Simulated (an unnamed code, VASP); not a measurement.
# Li2Se in two plane-wave programs

Aim: how closely do two programs agree when they are given the same cell, functional and k mesh? The structure shown is the end of the unnamed-code relaxation below.

Method: plane waves, with VASP 6.6.1 beside it; HSE06, in the unnamed code.

## 1. Starting point

Symmetry: Fm-3m, No. 225, cubic system. The conventional cell has a = 5.969 Å, b = 5.969 Å, c = 5.969 Å, α = 90.00°, β = 90.00°, γ = 90.00°. Nearest to Li lie 4 Se at 2.58 Å. Se has 8 Li at 2.58 Å nearest. Farther neighbours and most contacts between anions are not listed.

## 2. The unnamed code: relaxation, HSE06

The unnamed code runs on its default PAW (the set named soft_2) files.

This run makes the geometry at which the two programs are then compared.

File input.yaml:

```yaml
crystal:
  lattice:
    - [0.0, 3.0025, 3.0025]
    - [3.0025, 0.0, 3.0025]
    - [3.0025, 3.0025, 0.0]
  atoms:
    - { symbol: Li, position: [0.25, 0.25, 0.25] }
    - { symbol: Li, position: [0.75, 0.75, 0.75] }
    - { symbol: Se, position: [0.0, 0.0, 0.0] }
kpoints:
  mp_grid: { grid: [6, 6, 6] }
hamiltonian:
  xc: hse06
scf:
  occupations: { method: gaussian, width: 0.02 }
output:
  forces: true
  stress: true
  eigenvalues: true
relax:
  adjacent_minimum: "off"
  f_tol: 0.005
  max_steps: 15
  cell: { stress_tol: 0.03 }
```

Launch:

```sh
dft run input.yaml --threads 4 --pin off --max-ram 8192MiB --backend cpu --events-out ev --progress --plain --runs-dir out
```

Numbers of over 12 decimals in the logs are rounded to 6 here.

The program printed:

```text
Engine: dft, aarch64-unknown-linux-gnu
Pseudopotentials: kind: paw
Pseudopotential: Li, paw, valence charge 3, recommended cutoff 420 eV (normal), Li.paw
Pseudopotential: Se, paw, valence charge 16, recommended cutoff 420 eV (normal), Se.paw
Functional definition: HSE06
  parameter a = 0.25
  parameter omega = 0.11/bohr
  exchange = pbe_x - a*pbe_x_sr(omega) + a*exact_x_sr(omega)
  correlation = pbe_c
Crystal: 3 atoms, lattice volume = 54.135 Å³
Basis set: ecut = 420 eV, 1067 PW (Γ), exchange–correlation on 60×60×60 points (8 copies of the dense FFT grid, shifted against one another)
Bands: 15, of which v1, the nominal top of the filled ones, is band 11 counted from 1 (10 counted from 0)
Symmetry: 48 space group operations
Space group: Fm-3m (ITA 225), of the structure as read, at distance tolerance 3.8e-5 Å
k-points: 16 of 216
Non-local potential: Li, projectors of the file, l = 0: 3, l = 1: 2, l = 2: 1
Non-local potential: Se, projectors of the file, l = 0: 2, l = 1: 2, l = 2: 3, l = 3: 1
PAW form: soft (Blöchl's): semilocal exchange-correlation on the pseudo side does not see the compensation charge
PAW frozen core: Se, regenerated for the run's functional, and the local potential with it (the file was generated under x = pbe(κ = 0.804, μ = 0.219515), c = pbe(β = 0.066725))
PAW one-centre angular grid: Li, 110 points (default); XC on 96 Gauss nodes
PAW one-centre angular grid: Se, 590 points (default); XC on 64 Gauss nodes
Initial density: superposition of atomic densities (neutral atoms: chi_scale 0, normalization atom), corrected by the library's trained network
Initial wavefunctions: pseudopotential atomic-orbital guess
Functional: x = pbe(κ = 0.804, μ = 0.219515), c = pbe(β = 0.066725), warm-up for x = pbe(κ = 0.804, μ = 0.219515) + 0.25 (exact − pbe) at short range (hse, ω = 0.207870 Å⁻¹), c = pbe(β = 0.066725); HSE06 as pw.x's `hse` composes it (authors' and Libxc's form: `xc: wpbeh`)
SCF iter   1: F=—  HF=-5882.265699 eV  |F-HF|=—  |Δ(HF+E_count)|=         —  Δρ=2.94e-4  dr2=5.19e-5  ethr=1.77e-3  ⟨swp⟩=2.2  Hψ=1525  notcnv=0
preconditioner: auto → none  [insulator: Δε(μ)=2.980 eV  Ē_g=10.390 eV  σ=0.020 eV  W_gap=1.00  n_scr=14 (ndim 8)  ℏωp=14.3 eV  f_vac=0.048  D(μ)=0.00/eV (n_scr^D=0)]
SCF iter   2: F=-5882.265680 eV  HF=-5882.265665 eV  |F-HF|=1.47e-5  |Δ(HF+E_count)|=   3.38e-5  Δρ=1.57e-4  dr2=8.43e-6  ethr=2.36e-7  ⟨swp⟩=4.1  Hψ=691  notcnv=0  defer=3
SCF 1 stopped early in 2 iterations: F = -5882.265680 eV  dr2 = 8.43e-6
  greatest PAW one-centre occupation: 1.000 electrons in one spin orbital (limit 2), on the Se atom at site 2 (counted from 0), in its partial waves of l = 2
Initial density: handed on by an earlier stage of this run
Initial wavefunctions: those handed on with the density
Functional: x = pbe(κ = 0.804, μ = 0.219515) + 0.25 (exact − pbe) at short range (hse, ω = 0.207870 Å⁻¹), c = pbe(β = 0.066725); HSE06 as pw.x's `hse` composes it (authors' and Libxc's form: `xc: wpbeh`)
Exchange kernel: α = 0.2500, screened, ω = 0.2079 Å⁻¹, Wigner–Seitz truncation, v(0) = 1046.8136 eV·Å³, q-mesh 6×6×6, nearest image of the exchange supercell L = 25.48 Å, pair-density grid 15×15×15, without the augmentation charges, whose exchange is taken in its separable form by FFT convolution over the k-point mesh (sized by the pseudopotential files, 24×24×24 at the most), smooth part of the exact exchange by density-matrix convolution
Frozen-core exchange: fock
SCF iter   1: F=—  HF=-5884.135142 eV  |F-HF|=—  |Δ(HF+E_count)|=         —  Δρ=2.38e-3  dr2=2.61e-3  ethr=3.83e-7  ⟨swp⟩=6.7  Hψ=1150  notcnv=0
preconditioner: auto → none  [insulator: Δε(μ)=3.818 eV  Ē_g=11.800 eV  σ=0.020 eV  W_gap=1.00  n_scr=14 (ndim 8)  ℏωp=14.3 eV  f_vac=0.048  D(μ)=0.00/eV (n_scr^D=0)]
SCF iter   2: F=—  HF=-5884.130361 eV  |F-HF|=—  |Δ(HF+E_count)|=   4.78e-3  Δρ=1.49e-3  dr2=7.04e-4  ethr=3.83e-7  ⟨swp⟩=4.0  Hψ=830  notcnv=0
SCF iter   3: F=—  HF=-5884.130260 eV  |F-HF|=—  |Δ(HF+E_count)|=   1.01e-4  Δρ=5.46e-4  dr2=2.45e-4  ethr=3.83e-7  ⟨swp⟩=3.0  Hψ=516  notcnv=0
SCF iter   4: F=—  HF=-5884.133196 eV  |F-HF|=—  |Δ(HF+E_count)|=   2.94e-3  Δρ=3.18e-4  dr2=2.92e-5  ethr=2.91e-7  ⟨swp⟩=4.0  Hψ=783  notcnv=0
iter 5 solved again at ethr=3.08e-9 eV; its pass at ethr=1.27e-7 eV (dr2=6.78e-7 eV) is discarded
SCF iter   5: F=-5884.133182 eV  HF=-5884.133184 eV  |F-HF|=1.73e-6  |Δ(HF+E_count)|=   1.14e-5  Δρ=3.88e-5  dr2=1.90e-6  ethr=3.08e-9  ⟨swp⟩=3.0  Hψ=1006  notcnv=0
SCF 2 stopped early in 5 iterations: F = -5884.133182 eV  dr2 = 1.90e-6
hybrid outer 1: dexx = +3.277e-3 eV, tail = 4.62e-5 eV
[...]
SCF iter   3: F=—  HF=-5884.135292 eV  |F-HF|=—  |Δ(HF+E_count)|=   2.22e-9  Δρ=1.38e-6  dr2=4.37e-10  ethr=2.86e-12  ⟨swp⟩=3.0  Hψ=585  notcnv=0
SCF iter   4: F=—  HF=-5884.135292 eV  |F-HF|=—  |Δ(HF+E_count)|=   3.63e-9  Δρ=3.84e-7  dr2=7.66e-11  ethr=1.52e-12  ⟨swp⟩=4.0  Hψ=704  notcnv=0
[...]
SCF 9 converged in 6 iterations: F = -5884.135292 eV  dr2 = 2.02e-12
  Residual-converged pass: ⟨swp⟩=3.5  Hψ=614  notcnv=0  max |occ|·‖R‖ = 9.8e-9 eV (tolerance 1.0e-8 eV)  dr2=2.06e-12  dr2_onsite=2.44e-12  max |Δocc| = 0.0e0
hybrid outer 2: dexx = +5.650e-9 eV, tail = 3.92e-9 eV, Δε = 3.27e-4 eV (about 2.60e-5 eV left of the loop's levels)
[...]
Frozen-core exchange: fock
iter 1 solved again at ethr=1.23e-11 eV; its pass at ethr=1.00e-1 eV (dr2=2.71e-9 eV) is discarded
SCF iter   1: F=—  HF=-5884.135228 eV  |F-HF|=—  |Δ(HF+E_count)|=         —  Δρ=7.07e-6  dr2=3.87e-9  ethr=1.23e-11  ⟨swp⟩=16.8  Hψ=2099  notcnv=3  reapply=2
preconditioner: auto → none  [insulator: Δε(μ)=3.929 eV  Ē_g=12.230 eV  σ=0.020 eV  W_gap=1.00  n_scr=14 (ndim 8)  ℏωp=14.4 eV  f_vac=0.051  D(μ)=0.00/eV (n_scr^D=0)]
SCF iter   2: F=—  HF=-5884.135228 eV  |F-HF|=—  |Δ(HF+E_count)|=   3.16e-8  Δρ=4.20e-6  dr2=3.55e-9  ethr=1.23e-11  ⟨swp⟩=4.0  Hψ=704  notcnv=0
SCF iter   3: F=—  HF=-5884.135228 eV  |F-HF|=—  |Δ(HF+E_count)|=   2.84e-9  Δρ=1.47e-6  dr2=7.40e-10  ethr=1.23e-11  ⟨swp⟩=3.0  Hψ=592  notcnv=0
iter 4 solved again at ethr=1.00e-12 eV; its pass at ethr=1.76e-12 eV (dr2=1.78e-11 eV) is discarded
SCF iter   4: F=—  HF=-5884.135228 eV  |F-HF|=—  |Δ(HF+E_count)|=  4.46e-10  Δρ=3.98e-7  dr2=2.26e-9  ethr=1.00e-12  ⟨swp⟩=2.0  Hψ=890  notcnv=0
SCF iter   5: F=—  HF=-5884.135228 eV  |F-HF|=—  |Δ(HF+E_count)|=   3.02e-7  Δρ=1.45e-6  dr2=3.82e-10  ethr=1.00e-12  ⟨swp⟩=5.2  Hψ=920  notcnv=0
SCF iter   6: F=-5884.135228 eV  HF=-5884.135228 eV  |F-HF|=1.13e-10  |Δ(HF+E_count)|=   7.24e-9  Δρ=3.52e-7  dr2=1.11e-11  ethr=1.00e-12  ⟨swp⟩=4.0  Hψ=704  notcnv=0
SCF 11 stopped early in 6 iterations: F = -5884.135228 eV  dr2 = 1.11e-11
hybrid outer 1: dexx = +3.156e-7 eV, tail = 1.13e-9 eV
Exchange kernel: α = 0.2500, screened, ω = 0.2079 Å⁻¹, Wigner–Seitz truncation, v(0) = 1046.8015 eV·Å³, q-mesh 6×6×6, nearest image of the exchange supercell L = 25.32 Å, pair-density grid 15×15×15, without the augmentation charges, whose exchange is taken in its separable form by FFT convolution over the k-point mesh (sized by the pseudopotential files, 24×24×24 at the most), smooth part of the exact exchange by density-matrix convolution
Frozen-core exchange: fock
SCF iter   1: F=—  HF=-5884.135228 eV  |F-HF|=—  |Δ(HF+E_count)|=         —  Δρ=3.46e-7  dr2=4.71e-11  ethr=2.58e-11  ⟨swp⟩=10.6  Hψ=888  notcnv=0
preconditioner: auto → none  [insulator: Δε(μ)=3.809 eV  Ē_g=11.880 eV  σ=0.020 eV  W_gap=1.00  n_scr=14 (ndim 8)  ℏωp=14.4 eV  f_vac=0.051  D(μ)=0.00/eV (n_scr^D=0)]
SCF iter   2: F=-5884.135228 eV  HF=-5884.135228 eV  |F-HF|=2.73e-12  |Δ(HF+E_count)|=  2.73e-11  Δρ=8.00e-8  dr2=2.03e-12  ethr=1.00e-12  ⟨swp⟩=3.7  Hψ=532  notcnv=0
SCF 12 converged in 2 iterations: F = -5884.135228 eV  dr2 = 2.03e-12
  Residual-converged pass: ⟨swp⟩=4.0  Hψ=707  notcnv=0  max |occ|·‖R‖ = 9.4e-9 eV (tolerance 1.0e-8 eV)  dr2=1.94e-12  dr2_onsite=2.86e-13  max |Δocc| = 0.0e0
hybrid outer 2: dexx = +1.214e-11 eV, tail = 5.00e-12 eV, Δε = 1.30e-5 eV (about 1.31e-6 eV left of the loop's levels)
relax step   4: F+E_penalty+E_count = -5884.13522810 eV  Δ(F+E_penalty+E_count) = +6.381e-5 eV  max|allowed force component| = 1.812e-17 eV/Å  Δτ_max = 0.0000 Å  P = +0.002 GPa  Ω = 53.170 Å³  stress off target by 1.70e-3 GPa  SCF on the basis re-selected at this cell (its energy is not comparable with the rows above)  (8 SCF iters)
basis re-selected at this cell: Δ(F+E_penalty+E_count) = +6.381e-5 eV, ΔP = +0.001 GPa vs the last step (what re-selecting the basis moved, of the pressure what is left beyond the Pulay correction that the steps carried, after the strain that the cell walked since its last selection, with what the two solves' SCF thresholds leave and, on support functions, any second-order correction that the steps lacked; it is no m [...]
hybrid SCF converged: 2 outer / 8 inner (+0 warm-up), last move |dexx| = 1.21e-11 eV, tail = 5.00e-12 eV
Stability not checked: this state was not tested for a lower state beside it, because the functional holds exact exchange (a hybrid, or Hartree-Fock), whose exchange loop this test does not read (fock_operator; see scf.lower_state_search)
Free energy (F): -5884.135228 eV
Frozen-core exchange: fock
Harris-Foulkes:  -5884.135228 eV  (|F-HF|=2.73e-12)
Internal energy: -5884.135228 eV  (E = F + TS)
E sigma→0 (E₀):  -5884.135228 eV
Fermi energy:    4.817802 eV
--- Per-component energies (eV) ---
  E_band       = -651.949838
  E_kinetic    = 163.974527
  E_local      = -3003.212578  (includes V_loc(G=0)·N_el)
  E_nonlocal   = -663.503768
  E_hartree    = 1424.521884
  E_xc         = -102.767637
  E_vxc        = -102.992377  (∫ρ·V_xc dr)
  E_exx        = -91.332511  (= α·E_x^exact, valence–valence)
  E_paw        = -1886.097322  (= ΣΔE_a)
  E_vpaw       = 287.406097  (= ΣTr[D̂ρ^β])
  E_aug_tail   = -0.000468  (compensation charges beyond the density's cutoff)
  E_ewald      = -1724.646375
  E_core_change = -1.070980  (= ΣΔE_core)
  E_smearing   = -0.000000  (= −TS)
  E_closure    = -0.000000  (closes the sum)
  Σ components = -5884.135228   (vs F -5884.135228, Δ=-9.09e-13)
--- Forces (eV/Å), atoms counted from 1 ---
  atom   1  Li     0.00000000     0.00000000    -0.00000000
  atom   2  Li    -0.00000000    -0.00000000    -0.00000000
  atom   3  Se    -0.00000000     0.00000000     0.00000000
  max |Σ_I F_I| component: 4.63e-18 eV/Å
--- Stress (GPa, compression-positive) ---
        0.001697      -0.000000      -0.000000
       -0.000000       0.001697      -0.000000
       -0.000000      -0.000000       0.001697
  P = ⅓ Tr σ = 0.0017 GPa (0.017 kbar)
--- Band table (eV; the first three rows and the last of 16) ---
  k-point 0: bands = [... 7 lower, -9.5856, 2.9133, 2.9133, 2.9133, 7.3374, 9.5832, 9.5832, 9.5832]
  k-point 1: bands = [... 7 lower, -9.4845, 1.8129, 2.7462, 2.7462, 8.0896, 9.9699, 9.9699, 10.2683]
  k-point 2: bands = [... 7 lower, -9.2640, 0.2949, 2.4585, 2.4585, 8.8412, 10.0964, 10.0964, 11.5451]
  k-point 15: bands = [... 7 lower, -9.0014, 0.5666, 1.0445, 1.0741, 8.0737, 11.0826, 11.6893, 13.4731]
--- Relaxed structure (3 steps of the walk, 3 accepted, 1 SCFs on fresh bases) ---
  F+E_penalty+E_count = -5884.13522810 eV   max|allowed force component| = 1.812e-17 eV/Å   (the final SCF, on the basis selected at the relaxed cell)
  cell:  # Å, volume = 53.1700 Å³
    - [0, 2.984550, 2.984550]
    - [2.984550, 0, 2.984550]
    - [2.984550, 2.984550, 0]
  atoms:
    - { symbol: Li, position: [0.25, 0.25, 0.25] }
    - { symbol: Li, position: [0.75, 0.75, 0.75] }
    - { symbol: Se, position: [0, 0, 0] }
```

It took 40 s on 4 threads of Arm Neoverse V1, shared host; peak memory 1.6 GiB.

[end of part 1 of 2]

[Lines on the potential files, build, host, timing and source positions are cut from VASP's logs without a mark.]

[Logs are printed without paths, hosts, clocks, repeated set-up lines and the standing remarks that a program may print on its own settings, such as how far it seeks lower states.]

[Hosts, paths, dates, database ids (printed as entryN), source tags and the programs' standing remarks are cut or masked in the printed files.]

[VASP runs that did not converge can be left out without a line of their own.]
